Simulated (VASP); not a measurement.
# NaH (Fm-3m) in VASP: further runs, part 2 of 2

VASP 6.6.1. Earlier steps stand in the parts before.

### Step 4. Single point, PBE

The input, INCAR:

```
SYSTEM = NaH
ALGO = Normal
EDIFF = 1E-7
ENCUT = 520
GGA = PE
ISIF = 2
ISMEAR = 0
LASPH = .True.
LCHARG = .False.
LREAL = .False.
LWAVE = .False.
NBANDS = 11
NELM = 80
PREC = Accurate
SIGMA = 0.01
```

The input, KPOINTS:

```
k-points
0
Gamma
  8 8 8
  0 0 0
```

The input, POSCAR:

```
NaH
1.0
    0.0000000000      2.4160895472      2.4160895472
    2.4160895472      0.0000000000      2.4160895472
    2.4160895472      2.4160895472      0.0000000000
Na H
1 1
Direct
    0.0000000000      0.0000000000      0.0000000000
    0.5000000000      0.5000000000      0.5000000000
```

Potentials or basis: VASP PAW PBE potentials, release 64 (Na_pv, H).

Command:

```
cat potpaw_PBE.64/Na_pv/POTCAR potpaw_PBE.64/H/POTCAR > POTCAR
mpirun -np 1 vasp_std > vasp.out
```

OUTCAR:

```text
SYSTEM = NaH
   EDIFF = 1E-7
   ENCUT = 520
   GGA = PE
   ISIF = 2
   ISMEAR = 0
   LASPH = .True.
   LREAL = .False.
   NELM = 80
   PREC = Accurate

 ion  position               nearest neighbor table
   1  0.000  0.000  0.000-
   2  0.500  0.500  0.500-

  LATTYP: Found a face centered cubic cell.
 ALAT       =     4.8321790944

  Lattice vectors:

 A1 = (   0.0000000000,   2.4160895472,   2.4160895472)
[... 520 lines left out ...]

 [... further k-points ...]

------------------------ aborting loop because EDIFF is reached ----------------------------------------

  FORCE on cell =-STRESS in cart. coord.  units (eV):
  Direction    XX          YY          ZZ          XY          YZ          ZX
  --------------------------------------------------------------------------------------
  -------------------------------------------------------------------------------------
  Total       -0.0061792     -0.0061792     -0.0061792     -0.0000000     -0.0000000      0.0000000
  in kB       -0.3509715     -0.3509715     -0.3509715     -0.0000000     -0.0000000      0.0000000
  external PRESSURE =      -0.3509715 kB  Pullay stress =       0.0000000 kB

 VOLUME and BASIS-vectors are now :
 -----------------------------------------------------------------------------
  energy-cutoff  :      520.00
  volume of cell :       28.21
      direct lattice vectors                 reciprocal lattice vectors
     0.000000000  2.416089547  2.416089547    -0.206945972  0.206945972  0.206945972
     2.416089547  0.000000000  2.416089547     0.206945972 -0.206945972  0.206945972
     2.416089547  2.416089547  0.000000000     0.206945972  0.206945972 -0.206945972

 POSITION                                       TOTAL-FORCE (eV/Angst)
 -----------------------------------------------------------------------------------
      0.00000      0.00000      0.00000        -0.000000      0.000000     -0.000000
      2.41609      2.41609      2.41609         0.000000     -0.000000      0.000000
 -----------------------------------------------------------------------------------
    total drift:                               -0.000000     -0.000000     -0.000000

  FREE ENERGIE OF THE ION-ELECTRON SYSTEM (eV)
  ---------------------------------------------------
  free  energy   TOTEN  =        -5.0876122739 eV

  energy  without entropy=       -5.0876122739  energy(sigma->0) =       -5.08761227
```

OSZICAR:

```text
N       E                     dE             d eps       ncg     rms          rms(c)
DAV:   1     0.361979384467E+02    0.36198E+02   -0.44146E+03   644   0.739E+02
DAV:   2    -0.421697569062E+01   -0.40415E+02   -0.39697E+02   653   0.198E+02
DAV:   3    -0.550503077376E+01   -0.12881E+01   -0.12861E+01   760   0.331E+01
DAV:   4    -0.551491599388E+01   -0.98852E-02   -0.98839E-02   753   0.295E+00
DAV:   5    -0.551500772044E+01   -0.91727E-04   -0.91725E-04   727   0.282E-01    0.319E+00
DAV:   6    -0.517522082387E+01    0.33979E+00   -0.32581E-01   744   0.277E+00    0.148E+00
DAV:   7    -0.508295902404E+01    0.92262E-01   -0.32166E-01   704   0.214E+00    0.352E-01
DAV:   8    -0.508769250433E+01   -0.47335E-02   -0.10066E-02   701   0.955E-01    0.686E-02
DAV:   9    -0.508762440971E+01    0.68095E-04   -0.11683E-03   754   0.360E-01    0.233E-02
DAV:  10    -0.508760938624E+01    0.15023E-04   -0.63263E-05   707   0.500E-02    0.433E-03
DAV:  11    -0.508761251669E+01   -0.31304E-05   -0.59543E-06   707   0.110E-02    0.315E-03
DAV:  12    -0.508761226327E+01    0.25342E-06   -0.23455E-07   770   0.319E-03    0.264E-04
DAV:  13    -0.508761227386E+01   -0.10583E-07   -0.59058E-09   391   0.574E-04
   1 F= -.50876123E+01 E0= -.50876123E+01  d E =-.207534-106
```

stdout:

```text
POSCAR found type information on POSCAR NaH
 POSCAR found :  2 types and       2 ions
 scaLAPACK will be used
 LDA part: xc-table for (Slater+PW92), standard interpolation
 POSCAR, INCAR and KPOINTS ok, starting setup
 FFT: planning ... GRIDC
 FFT: planning ... GRID_SOFT
 FFT: planning ... GRID
 WAVECAR not read
 entering main loop
```

Wall time 17 s (1 thread of Intel Xeon 8259CL, shared host); peak memory 0.15 GiB.

What came out:

```
Free energy            : -5.0876 eV
Pressure               : 0.0 GPa
Band gap on the k mesh : 3.76 eV (least direct gap 4.62 eV)
```

Levels at points of the mesh, in eV from the valence-band top:
```csv
k point,band 1,band 2,band 3,band 4,band 5,band 6,band 7,band 8,band 9
"(0.00, 0.00, 0.00)",-22.10,-22.10,-22.10,-3.62,10.42,15.60,15.60,15.60,16.46
"(0.50, 0.00, 0.00)",-22.20,-22.11,-22.11,-0.86,3.76,10.78,13.38,13.38,16.37
"(0.50, 0.50, 0.00)",-22.19,-22.13,-22.13,-0.18,4.64,10.03,10.67,10.67,11.77
```

A k mesh can miss the band edges.

### Step 5. Relaxation of cell and atoms, PBE

The input, INCAR:

```
SYSTEM = NaH
PREC = Accurate
ENCUT = 600
EDIFF = 1E-7
ISMEAR = 0
SIGMA = 0.01
LREAL = .FALSE.
LASPH = .TRUE.
NELM = 100
ALGO = Normal
ISIF = 3
LWAVE = .FALSE.
LCHARG = .FALSE.
GGA = PE
IBRION = 2
NSW = 80
EDIFFG = -0.001
```

The input, KPOINTS:

```
Automatic mesh
0
G
  8 8 8
  0 0 0
```

POSCAR is that of step 4.

Potentials or basis: VASP PAW PBE potentials, release 64 (Na_pv, H).

Command:

```
cat potpaw_PBE.64/Na_pv/POTCAR potpaw_PBE.64/H/POTCAR > POTCAR
mpirun -np 1 vasp_std > vasp.out
```

OUTCAR:

```text
SYSTEM = NaH
   PREC = Accurate
   ENCUT = 600
   EDIFF = 1E-7
   ISMEAR = 0
   LREAL = .FALSE.
   LASPH = .TRUE.
   NELM = 100
   ISIF = 3
   GGA = PE
   IBRION = 2
   NSW = 80
   EDIFFG = -0.001

 ion  position               nearest neighbor table
   1  0.000  0.000  0.000-
   2  0.500  0.500  0.500-

  LATTYP: Found a face centered cubic cell.
 ALAT       =     4.8321790944

  Lattice vectors:

 A1 = (   0.0000000000,   2.4160895472,   2.4160895472)
 A2 = (   2.4160895472,   0.0000000000,   2.4160895472)
 A3 = (   2.4160895472,   2.4160895472,   0.0000000000)

Analysis of symmetry for initial positions (statically):
=====================================================================
 Subroutine PRICEL returns:
 Original cell was already a primitive cell.

 Routine SETGRP: Setting up the symmetry group for a
 face centered cubic supercell.

 Subroutine GETGRP returns: Found 48 space group operations
 (whereof 48 operations were pure point group operations)
 out of a pool of 48 trial point group operations.

The static configuration has the point symmetry O_h .

Analysis of symmetry for dynamics (positions and initial velocities):
=====================================================================
 Subroutine PRICEL returns:
 Original cell was already a primitive cell.

 Routine SETGRP: Setting up the symmetry group for a
 face centered cubic supercell.

 Subroutine GETGRP returns: Found 48 space group operations
 (whereof 48 operations were pure point group operations)
 out of a pool of 48 trial point group operations.

The dynamic configuration has the point symmetry O_h .

 Subroutine INISYM returns: Found 48 space group operations
 (whereof 48 operations are pure point group operations),
 and found     1 'primitive' translations

----------------------------------------------------------------------------------------

                                     Primitive cell

  volume of cell :      28.2078

  direct lattice vectors                    reciprocal lattice vectors
     0.000000000  2.416089547  2.416089547    -0.206945972  0.206945972  0.206945972
     2.416089547  0.000000000  2.416089547     0.206945972 -0.206945972  0.206945972
     2.416089547  2.416089547  0.000000000     0.206945972  0.206945972 -0.206945972

  length of vectors
     3.416866606  3.416866606  3.416866606     0.358440938  0.358440938  0.358440938

  position of ions in fractional coordinates (direct lattice)
     0.000000000  0.000000000  0.000000000
     0.500000000  0.500000000  0.500000000

  ion indices of the primitive-cell ions
   primitive index   ion index
                 1           1
                 2           2

----------------------------------------------------------------------------------------

 KPOINTS: Automatic mesh

Automatic generation of k-mesh.
 Grid dimensions read from file:
 generate k-points for:    8    8    8

 Generating k-lattice:

  Cartesian coordinates                     Fractional coordinates (reciprocal lattice)
    -0.025868247  0.025868247  0.025868247     0.125000000  0.000000000  0.000000000
     0.025868247 -0.025868247  0.025868247     0.000000000  0.125000000  0.000000000
     0.025868247  0.025868247 -0.025868247     0.000000000  0.000000000  0.125000000

  Length of vectors
     0.044805117  0.044805117  0.044805117

  Shift w.r.t. Gamma in fractional coordinates (k-lattice)
     0.000000000  0.000000000  0.000000000

 Subroutine IBZKPT returns following result:
 ===========================================

 Found     29 irreducible k-points:

 Following reciprocal coordinates:
            Coordinates               Weight
  0.000000  0.000000  0.000000      1.000000
  0.125000  0.000000  0.000000      8.000000
  0.250000  0.000000  0.000000      8.000000
  0.375000  0.000000  0.000000      8.000000
  0.500000  0.000000  0.000000      4.000000
  0.125000  0.125000  0.000000      6.000000
[... 16 lines left out ...]
  0.500000  0.250000  0.125000     48.000000
 -0.375000  0.250000  0.125000     24.000000
 [... further k-points ...]
   k-points           NKPTS =     29   k-points in BZ     NKDIM =     29   number of bands    NBANDS=      8
   number of dos      NEDOS =    301   number of ions     NIONS =      2
   total plane-waves  NPLWV =  21952
   dimension x,y,z NGX =    28 NGY =   28 NGZ =   28
   dimension x,y,z NGXF=    56 NGYF=   56 NGZF=   56
   ions per type =               1   1
   NGX,Y,Z   is equivalent  to a cutoff of  13.62, 13.62, 13.62 a.u.
   NGXF,Y,Z  is equivalent  to a cutoff of  27.25, 27.25, 27.25 a.u.
 SYSTEM =  NaH
   PREC   = accura    normal or accurate (medium, high low for compatibility)
   ISTART =      0    job   : 0-new  1-cont  2-samecut
   ICHARG =      2    charge: 1-file 2-atom 10-const
   ISPIN  =      1    spin polarized calculation?
   LNONCOLLINEAR =      F non collinear calculations
   LSORBIT =      F    spin-orbit coupling
   LASPH  =      T    aspherical Exc in radial PAW
   ENCUT  =  600.0 eV  44.10 Ry    6.64 a.u.   6.82  6.82  6.82*2*pi/ulx,y,z
   NELM   =    100;   NELMIN=  2; NELMDL= -5     # of ELM steps
   EDIFF  = 0.1E-06   stopping-criterion for ELM
   LREAL  =      F    real-space projection
   EDIFFG = -.1E-02   stopping-criterion for IOM
   NSW    =     80    number of steps for IOM
   IBRION =      2    ionic relax: 0-MD 1-quasi-New 2-CG
   NFREE  =      1    steps in history (QN), initial steepest desc. (CG)
   ISIF   =      3    stress and relaxation
   ISYM   =      2    0-nonsym 1-usesym 2-fastsym
   POTIM  = 0.5000    time-step for ionic-motion
   TEBEG  =    0.0;   TEEND  =   0.0 temperature during run
   PSTRESS=    0.0 pullay stress
   NELECT =       8.0000    total number of electrons
   NUPDOWN=      -1.0000    fix difference up-down
   EMIN   =  10.00;   EMAX   =-10.00  energy-range for DOS
   EFERMI =   0.00;   METHOD = LEGACY
   ISMEAR =     0;   SIGMA  =   0.01  broadening in eV -4-tet -1-fermi 0-gaus
   EFERMI_NEDOS =   21; number of points for ismear=-14 and -15
   IALGO  =     38    algorithm
   IMIX   =      4    mixing-type and parameters
     AMIX     =   0.40;   BMIX     =  1.00
     AMIX_MAG =   1.60;   BMIX_MAG =  1.00
  volume/ion in A,a.u.               =      14.10        95.18
  Fermi-wavevector in a.u.,A,eV,Ry     =   1.075594  2.032578 15.740621  1.156903
  Thomas-Fermi vector in A             =   2.211455
   LORBIT       =      0    0 simple, 1 ext, 2 COOP (PROOUT), +10 PAW based schemes
   GGA     = PE    functional components
   LHFCALC =     F    Hartree Fock is set to
   AEXX    =    0.0000 exact exchange contribution
   IVDW    =     0    specifies the selected vdW correction
   LEPSILON=     F    determine dielectric tensor
   LRPA    =     F    only Hartree local field effects (RPA)
 conjugate gradient relaxation of ions
 non-spin polarized calculation
 Gauss-broadening in eV      SIGMA  =   0.01
  energy-cutoff  :      600.00
  volume of cell :       28.21
 maximum number of plane-waves:       960
   NGX = 13   NGY = 13   NGZ = 13

 number of electron       7.9999999 magnetization

 Free energy of the ion-electron system (eV)
  ---------------------------------------------------
  ext. energy  EPLUGINS =         0.00000000
  ---------------------------------------------------
  free energy    TOTEN  =        -5.08795225 eV

  energy without entropy =       -5.08795225  energy(sigma->0) =       -5.08795225

 E-fermi :  -1.0174     XC(G=0):  -7.7704

 val. band max:       -1.1133157440   @ k =  -0.2500   0.5000   0.2500
 cond. band min:       2.6478092577   @ k =   0.5000   0.0000   0.0000
 fundamental gap:      3.7611250017
 Fermi energy:        -1.0174048518

 k-point     1 :       0.0000    0.0000    0.0000
  band No.  band energies     occupation
      1     -23.2151      2.00000
      2     -23.2151      2.00000
      3     -23.2151      2.00000
      4      -4.7312      2.00000
      5       9.3064      0.00000
      6      14.4913      0.00000
      7      14.4913      0.00000
      8      14.4913      0.00000
[... 243 lines left out ...]
 k-point    24 :      -0.3750    0.2500    0.1250
  band No.  band energies     occupation
      1     -23.2944      2.00000
      2     -23.2496      2.00000
      3     -23.2339      2.00000
      4      -1.5961      2.00000
      5       3.4318      0.00000
      6       6.7072      0.00000
      7       9.9053      0.00000
      8      13.8098      0.00000

 [... further k-points ...]

------------------------ aborting loop because EDIFF is reached ----------------------------------------

  FORCE on cell =-STRESS in cart. coord.  units (eV):
  Direction    XX          YY          ZZ          XY          YZ          ZX
  --------------------------------------------------------------------------------------
  -------------------------------------------------------------------------------------
  Total        0.0017140      0.0017140      0.0017140      0.0000000      0.0000000     -0.0000000
  in kB        0.0973532      0.0973532      0.0973532      0.0000000      0.0000000     -0.0000000
  external PRESSURE =       0.0973532 kB  Pullay stress =       0.0000000 kB

 VOLUME and BASIS-vectors are now :
 -----------------------------------------------------------------------------
  energy-cutoff  :      600.00
  volume of cell :       28.21
      direct lattice vectors                 reciprocal lattice vectors
     0.000000000  2.416089547  2.416089547    -0.206945972  0.206945972  0.206945972
     2.416089547  0.000000000  2.416089547     0.206945972 -0.206945972  0.206945972
     2.416089547  2.416089547  0.000000000     0.206945972  0.206945972 -0.206945972

 POSITION                                       TOTAL-FORCE (eV/Angst)
 -----------------------------------------------------------------------------------
      0.00000      0.00000      0.00000         0.000000      0.000000      0.000000
      2.41609      2.41609      2.41609         0.000000      0.000000      0.000000
 -----------------------------------------------------------------------------------
    total drift:                               -0.000000     -0.000000      0.000000

  FREE ENERGIE OF THE ION-ELECTRON SYSTEM (eV)
  ---------------------------------------------------
  free  energy   TOTEN  =        -5.0879522451 eV

  energy  without entropy=       -5.0879522451  energy(sigma->0) =       -5.08795225

 reached required accuracy - stopping structural energy minimisation
```

OSZICAR:

```text
N       E                     dE             d eps       ncg     rms          rms(c)
DAV:   1     0.185403341938E+02    0.18540E+02   -0.52254E+03   464   0.113E+03
DAV:   2    -0.500495058088E+01   -0.23545E+02   -0.23545E+02   488   0.137E+02
DAV:   3    -0.551357371095E+01   -0.50862E+00   -0.50862E+00   600   0.276E+01
DAV:   4    -0.551581125565E+01   -0.22375E-02   -0.22375E-02   648   0.177E+00
DAV:   5    -0.551581987596E+01   -0.86203E-05   -0.86203E-05   576   0.841E-02    0.319E+00
DAV:   6    -0.517572529799E+01    0.34009E+00   -0.40761E-01   496   0.384E+00    0.147E+00
DAV:   7    -0.508334189327E+01    0.92383E-01   -0.38635E-01   496   0.292E+00    0.344E-01
DAV:   8    -0.508795543406E+01   -0.46135E-02   -0.96346E-03   504   0.127E+00    0.630E-02
DAV:   9    -0.508796965439E+01   -0.14220E-04   -0.12941E-03   512   0.471E-01    0.211E-02
DAV:  10    -0.508794988333E+01    0.19771E-04   -0.61984E-05   568   0.664E-02    0.389E-03
DAV:  11    -0.508795250037E+01   -0.26170E-05   -0.66186E-06   496   0.156E-02    0.314E-03
DAV:  12    -0.508795224340E+01    0.25697E-06   -0.37020E-07   544   0.421E-03    0.344E-04
DAV:  13    -0.508795224514E+01   -0.17388E-08   -0.15060E-08   256   0.807E-04
   1 F= -.50879522E+01 E0= -.50879522E+01  d E =-.508795E+01
```

Run time: 13 s. Hardware: 1 thread of Intel Xeon 8259CL, shared host; peak memory 0.15 GiB.

What came out:

- Free energy: -5.0880 eV
- Pressure after relaxing: 0.0 GPa
- Band gap on the k mesh: 3.76 eV (least direct gap 4.62 eV)

Final structure:
```
Na H
1.0
     0.00000    2.41609    2.41609
     2.41609    0.00000    2.41609
     2.41609    2.41609    0.00000
Na H
1 1
Cartesian
  0.0000 0.0000 0.0000
  2.4161 2.4161 2.4161
```

Caveat: the relaxation stopped at its first step, so nothing moved. A k mesh can miss the band edges.

### Step 6. Summary

| task | cell | cutoff (eV) | smearing | gap on the mesh (eV) | pressure (GPa) |
| --- | --- | --- | --- | --- | --- |
| single point | a = 3.417 Å, angles 60.0°, 2 atoms | 520 | gaussian 0.02 eV | 3.76 | 0.0 |
| relaxation of cell and atoms | relaxed from a = 3.451 Å, angles 60.0°, 2 atoms | 600 | gaussian 0.02 eV | 3.76 | 0.0 |
| single point | a = 3.417 Å, angles 60.0°, 2 atoms | 520 | gaussian 0.01 eV | 3.76 | 0.0 |
| relaxation of cell and atoms | relaxed from a = 3.417 Å, angles 60.0°, 2 atoms | 600 | gaussian 0.01 eV | 3.76 | 0.0 |

Alike in all rows: level PBE; potentials or basis VASP PAW PBE potentials, release 64 (Na_pv, H); no spin polarisation; k mesh 8 × 8 × 8.

Caveats: the relaxation stopped at its first step, so nothing moved (at least some runs).

Absolute energies hang on the potentials; compare differences alone.
